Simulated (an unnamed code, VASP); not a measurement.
# TiNi: VASP beside the unnamed code, part 2 of 2

Aim: how closely do two programs agree when they are given the same cell, functional and k mesh? The cell is taken from a series of VASP runs on this material, whose earlier steps may have relaxed, scaled or displaced it; both programs get it as it stands.

VASP 6.6.1 and the unnamed code.

So far: The structure; the unnamed code: relaxation of cell and atoms, PBE.

## Step 3: VASP: relaxation of cell and atoms, PBE

Level of this step: PBE, spin-polarised from a ferromagnetic start; plane waves and PAW (Ni, Ti_sv) (VASP).

The same cell, functional, mesh and smearing now go to VASP, with its own data sets and cutoff.

Lines of VASP's logs that name or quote its potential files are left out.

Input file INCAR:

```
SYSTEM = TiNi
PREC = Accurate
ENCUT = 450
EDIFF = 1E-06
NELM = 100
ISMEAR = 1
SIGMA = 0.1
LREAL = .FALSE.
ALGO = Normal
GGA = PE
NBANDS = 18
ISPIN = 2
MAGMOM = 1 1
LMAXMIX = 4
LORBIT = 11
LWAVE = .FALSE.
LCHARG = .FALSE.
KPAR = 2
IBRION = 2
NSW = 50
ISIF = 3
EDIFFG = -0.01
```

Input file POSCAR:

```
TiNi
1.0
    2.9880661300      0.0000000000      0.0000000000
    0.0000000000      2.9880661300      0.0000000000
    0.0000000000      0.0000000000      2.9880661300
Ni Ti
1 1
Direct
    0.0000000000      0.0000000000      0.0000000000
    0.5000000000      0.5000000000      0.5000000000
```

Input file KPOINTS:

```
Automatic mesh
0
Gamma
10 10 10
0 0 0
```

The projector-augmented-wave data sets are Ni and Ti_sv (PBE family, release 64).

Started as:

```
$ mpirun -np 2 vasp_std
```

Numbers of over 12 decimals in the logs are rounded to 6 here.

The log of the run:

```text
[banner, memory and clock lines left out]
running    2 mpi-ranks, on    1 nodes
 distrk:  each k-point on    1 cores,    2 groups
 distr:  one band on    1 cores,    1 groups

 POSCAR found type information on POSCAR NiTi
 POSCAR found :  2 types and       2 ions
 LDA part: xc-table for (Slater+PW92), standard interpolation
 POSCAR, INCAR and KPOINTS ok, starting setup
 FFT: planning ... GRIDC
 FFT: planning ... GRID_SOFT
 FFT: planning ... GRID
 WAVECAR not read
 entering main loop
       N       E                     dE             d eps       ncg     rms          rms(c)
DAV:   1     0.159535736245E+03    0.15954E+03   -0.10136E+04  4192   0.145E+03
DAV:   2    -0.225625301063E+01   -0.16179E+03   -0.15739E+03  4078   0.339E+02
DAV:   3    -0.155763777421E+02   -0.13320E+02   -0.13133E+02  6290   0.930E+01
DAV:   4    -0.160572524605E+02   -0.48087E+00   -0.47710E+00  4808   0.151E+01
DAV:   5    -0.160727678990E+02   -0.15515E-01   -0.15511E-01  4960   0.263E+00    0.145E+01
DAV:   6    -0.145936028193E+02    0.14792E+01   -0.12213E+01  4472   0.519E+01    0.775E+00
DAV:   7    -0.155610577855E+02   -0.96745E+00   -0.12812E+01  5038   0.432E+01    0.177E+01
DAV:   8    -0.140189609179E+02    0.15421E+01   -0.10513E+01  5022   0.318E+01    0.191E+00
DAV:   9    -0.140215530034E+02   -0.25921E-02   -0.20167E-01  5704   0.535E+00    0.135E+00
DAV:  10    -0.140234558516E+02   -0.19028E-02   -0.22266E-02  4512   0.150E+00    0.911E-01
DAV:  11    -0.140194342033E+02    0.40216E-02   -0.92813E-03  5552   0.121E+00    0.348E-01
DAV:  12    -0.140190625563E+02    0.37165E-03   -0.10967E-03  5596   0.336E-01    0.189E-01
DAV:  13    -0.140188978469E+02    0.16471E-03   -0.69226E-04  5448   0.269E-01    0.447E-02
DAV:  14    -0.140188849352E+02    0.12912E-04   -0.45439E-05  4742   0.648E-02    0.233E-02
DAV:  15    -0.140188838080E+02    0.11272E-05   -0.10649E-06  2962   0.109E-02    0.178E-02
DAV:  16    -0.140188815865E+02    0.22215E-05   -0.40977E-06  3604   0.219E-02    0.671E-03
DAV:  17    -0.140188812870E+02    0.29948E-06   -0.93971E-07  2312   0.898E-03
   1 F= -.14018881E+02 E0= -.14018748E+02  d E =-.140189E+02  mag=    -0.0001
 curvature:   0.00 expect dE= 0.000E+00 dE for cont linesearch  0.000E+00
 trial: gam= 0.00000 g(F)=  0.000E+00 g(S)=  0.215E-01 ort = 0.000E+00 (trialstep = 0.100E+01)
 search vector abs. value=  0.215E-01
 bond charge predicted
       N       E                     dE             d eps       ncg     rms          rms(c)
DAV:   1    -0.146347830649E+02   -0.61590E+00   -0.92770E+00  4436   0.435E+01    0.725E+00
DAV:   2    -0.159378346505E+02   -0.13031E+01   -0.12823E+01  4284   0.445E+01    0.196E+01
DAV:   3    -0.140697402036E+02    0.18681E+01   -0.15905E+01  5256   0.377E+01    0.246E+00
DAV:   4    -0.140348260994E+02    0.34914E-01   -0.15465E-01  4824   0.347E+00    0.164E+00
DAV:   5    -0.140199008329E+02    0.14925E-01   -0.40801E-02  6012   0.159E+00    0.881E-01
DAV:   6    -0.140196116897E+02    0.28914E-03   -0.81845E-03  6096   0.795E-01    0.441E-01
DAV:   7    -0.140188964338E+02    0.71526E-03   -0.50112E-03  5796   0.711E-01    0.642E-02
DAV:   8    -0.140188992941E+02   -0.28602E-05   -0.25752E-04  4968   0.127E-01    0.209E-02
DAV:   9    -0.140188979372E+02    0.13569E-05   -0.18254E-05  4998   0.492E-02    0.120E-02
DAV:  10    -0.140188977880E+02    0.14917E-06   -0.21703E-06  3452   0.191E-02
   2 F= -.14018898E+02 E0= -.14018797E+02  d E =-.165010E-04  mag=     0.0000
 trial-energy change:   -0.000017  1 .order    0.000011   -0.021460    0.021481
 step:   0.4998(harm=  0.4998)  dis= 0.00000  next Energy=   -14.024244 (dE=-0.536E-02)
 bond charge predicted
       N       E                     dE             d eps       ncg     rms          rms(c)
DAV:   1    -0.141769709860E+02   -0.15807E+00   -0.22855E+00  4536   0.209E+01    0.371E+00
DAV:   2    -0.144865736002E+02   -0.30960E+00   -0.32778E+00  4288   0.249E+01    0.666E+00
DAV:   3    -0.140265908881E+02    0.45998E+00   -0.16314E+00  4960   0.183E+01    0.868E-01
DAV:   4    -0.140222562024E+02    0.43347E-02   -0.30322E-02  5300   0.159E+00    0.289E-01
DAV:   5    -0.140231319458E+02   -0.87574E-03   -0.46083E-03  5236   0.366E-01    0.234E-01
DAV:   6    -0.140240338290E+02   -0.90188E-03   -0.22115E-03  6428   0.404E-01    0.467E-02
DAV:   7    -0.140241554821E+02   -0.12165E-03   -0.35065E-04  4912   0.152E-01    0.103E-02
DAV:   8    -0.140241574272E+02   -0.19452E-05   -0.39218E-05  4448   0.428E-02    0.112E-02
DAV:   9    -0.140241584918E+02   -0.10645E-05   -0.90955E-06  4048   0.297E-02    0.114E-02
DAV:  10    -0.140241584007E+02    0.91109E-07   -0.15181E-06  3408   0.153E-02
   3 F= -.14024158E+02 E0= -.14024035E+02  d E =-.527711E-02  mag=    -0.0000
 curvature:  -0.25 expect dE=-0.286E-07 dE for cont linesearch -0.286E-07
 trial: gam= 0.00000 g(F)=  0.148E-66 g(S)=  0.114E-06 ort =-0.496E-04 (trialstep = 0.900E+00)
 search vector abs. value=  0.115E-06
 reached required accuracy - stopping structural energy minimisation
```

Hardware: 2 MPI ranks of AMD EPYC 7R43 (Zen 3), shared host.

Parts of OUTCAR (step 3):

```text
ion  position               nearest neighbor table
   1  0.000  0.000  0.000-   2 2.59   2 2.59   2 2.59   2 2.59   2 2.59   2 2.59   2 2.59   2 2.59

  LATTYP: Found a simple cubic cell.
 ALAT       =     2.9880661300

 Subroutine GETGRP returns: Found 48 space group operations
 (whereof 48 operations were pure point group operations)

The static configuration has the point symmetry O_h .

 Found     56 irreducible k-points:

   k-points           NKPTS =     56   k-points in BZ     NKDIM =     56   number of bands    NBANDS=     18

   dimension x,y,z NGX =    24 NGY =   24 NGZ =   24
   dimension x,y,z NGXF=    48 NGYF=   48 NGZF=   48

   ENCUT  =  450.0 eV  33.07 Ry    5.75 a.u.   5.17  5.17  5.17*2*pi/ulx,y,z

   NELECT =      22.0000    total number of electrons

 k-points in reciprocal lattice and weights: Automatic mesh
   0.00000000  0.00000000  0.00000000       0.001
   0.10000000  0.00000000  0.00000000       0.006
   0.20000000  0.00000000  0.00000000       0.006
   0.30000000  0.00000000  0.00000000       0.006
   0.40000000  0.00000000  0.00000000       0.006
   0.50000000  0.00000000  0.00000000       0.003
   0.10000000  0.10000000  0.00000000       0.012
   0.20000000  0.10000000  0.00000000       0.024
   0.30000000  0.10000000  0.00000000       0.024
[...]
0.50000000  0.50000000  0.40000000       0.006
   0.50000000  0.50000000  0.50000000       0.001

 average (electrostatic) potential at core
       1 -82.2938       2 -71.8956

 E-fermi :   9.4139

 spin component 1
 k-point     1 :       0.0000    0.0000    0.0000
  band No.  band energies     occupation
    ...
      6       5.5875      1.00000
      7       5.5875      1.00000
      8       7.4252      1.00000
      9       7.4252      1.00000
     10       7.4252      1.00000
     11       9.8032     -0.00000
     12       9.8032     -0.00000
     13      11.8877      0.00000
     14      11.8877      0.00000
     15      11.8877      0.00000
    ...

 k-point     2 :       0.1000    0.0000    0.0000
  band No.  band energies     occupation
    ...
      6       5.6636      1.00000
      7       5.6644      1.00000
      8       7.4122      1.00000
      9       7.4122      1.00000
     10       7.4514      1.00000
     11       9.7245     -0.00005
     12       9.8331     -0.00000
     13      11.6444      0.00000
     14      11.6444      0.00000
     15      11.8566      0.00000
    ...

 k-point     3 :       0.2000    0.0000    0.0000
  band No.  band energies     occupation
    ...
      6       5.8510      1.00000
      7       5.8833      1.00000
      8       7.3805      1.00000
      9       7.3805      1.00000
     10       7.5217      1.00000
     11       9.4993     -0.00259
     12       9.8587     -0.00000
     13      11.0995     -0.00000
     14      11.0995     -0.00000
     15      11.7734      0.00000
    ...

 k-point     4 :       0.3000    0.0000    0.0000
  band No.  band energies     occupation
    ...
      7       6.2048      1.00000
      8       7.3475      1.00000
      9       7.3475      1.00000
     10       7.6127      1.00000
     11       9.1676      1.00136
     12       9.6625     -0.00124
     13      10.5389     -0.00000
     14      10.5389     -0.00000
     15      11.6662      0.00000
     16      13.8716      0.00000
    ...

 k-point     5 :       0.4000    0.0000    0.0000
  band No.  band energies     occupation
    ...
      8       7.3268      1.00000
      9       7.3268      1.00000
     10       7.6902      1.00000
     11       8.8253      1.00000
     12       9.1109      1.00008
     13      10.1408     -0.00000
     14      10.1408     -0.00000
     15      11.5759      0.00000
     16      13.2063      0.00000
     17      22.8512      0.00000
    ...

 k-point     6 :       0.5000    0.0000    0.0000
  band No.  band energies     occupation
    ...
      8       7.3206      1.00000
      9       7.3206      1.00000
     10       7.7207      1.00000
     11       8.6623      1.00000
     12       8.7682      1.00000
     13       9.9977     -0.00000
     14       9.9977     -0.00000
     15      11.5402      0.00000
     16      13.0749      0.00000
     17      23.1420      0.00000
    ...

  Total       -0.0012578     -0.0012578     -0.0012578      0.0000000      0.0000000     -0.0000000
  in kB       -0.0740667     -0.0740667     -0.0740667      0.0000000      0.0000000     -0.0000000
  external PRESSURE =      -0.0740667 kB  Pullay stress =       0.0000000 kB

  energy-cutoff  :      450.00
  volume of cell :       27.21
      direct lattice vectors                 reciprocal lattice vectors
     3.007681415 -0.000000000  0.000000000     0.332482022  0.000000000 -0.000000000
    -0.000000000  3.007681415 -0.000000000     0.000000000  0.332482022 -0.000000000
     0.000000000  0.000000000  3.007681415    -0.000000000  0.000000000  0.332482022

 POSITION                                       TOTAL-FORCE (eV/Angst)
 -----------------------------------------------------------------------------------
      0.00000      0.00000      0.00000        -0.000000     -0.000000      0.000000
      1.50384      1.50384      1.50384         0.000000      0.000000      0.000000
 -----------------------------------------------------------------------------------
    total drift:                                0.000000      0.000000     -0.000000

  FREE ENERGIE OF THE ION-ELECTRON SYSTEM (eV)
  ---------------------------------------------------
  free  energy   TOTEN  =       -14.0241584007 eV

  energy  without entropy=      -14.0237881636  energy(sigma->0) =      -14.02403499

 reached required accuracy - stopping structural energy minimisation

 total charge
# of ion       s       p       d       tot
------------------------------------------
    1        0.573   0.467   8.312   9.351
    2        2.236   6.160   1.836  10.232
--------------------------------------------------
tot          2.808   6.627  10.147  19.583

 magnetization (x)
# of ion       s       p       d       tot
------------------------------------------
    1        0.000  -0.000  -0.000  -0.000
    2       -0.000   0.000   0.000   0.000
--------------------------------------------------
tot         -0.000  -0.000  -0.000  -0.000

[... 1 further part left out ...]
```

The moments of VASP's start collapse, so its state is non-magnetic. The run keeps the 48 symmetry operations of its start, so it cannot find a distortion of lower symmetry.

## Step 4: Differences

Known differences besides the potentials themselves: both relaxations stop at a tolerance, which leaves soft axes loose, and VASP keeps its plane-wave basis; the data sets hold 30 valence electrons in the unnamed code (default PAW (the set named soft_2) files) and 22 in VASP; the cutoff is 420 eV in the unnamed code and 450 eV in VASP; VASP leaves aspherical gradient terms in its spheres out (LASPH is not set), the unnamed code keeps them; the unnamed code adds a Pulay correction to the stress that steers its cell, VASP none. Total energies have different zeros and are not compared.

Both answers:

```
                                         quantity  unnamed  VASP  difference
                                      volume (Å³)   27.28  27.21     +0.27 %
edge a after relaxation, in the typed setting (Å)   3.010  3.008     +0.09 %
```

The walks stopped with 0.00 GPa left in the unnamed code and -0.01 GPa in VASP; each walk ends within a tolerance, so the volume difference is uncertain by about these residues over the bulk modulus, most in soft cells.

## Step 5: Results

| Property | Result |
| --- | --- |
| difference in volume (relaxation of cell and atoms, PBE) | 0.27 % |

**Reading.** The difference in volume is 0.27 % (relaxation of cell and atoms, PBE), within the 1.2 % picked in this series as the mark of a large difference, as far as the stopping tolerances let one tell. How closely two codes agree says nothing of how well the functional describes the real material.

[Lines on the potential files, build, host, timing and source positions are cut from VASP's logs without a mark.]

[Logs are printed without paths, hosts, clocks, repeated set-up lines and the standing remarks that a program may print on its own settings, such as how far it seeks lower states.]

[Hosts, paths, dates, database ids (printed as entryN), source tags and the programs' standing remarks are cut or masked in the printed files.]
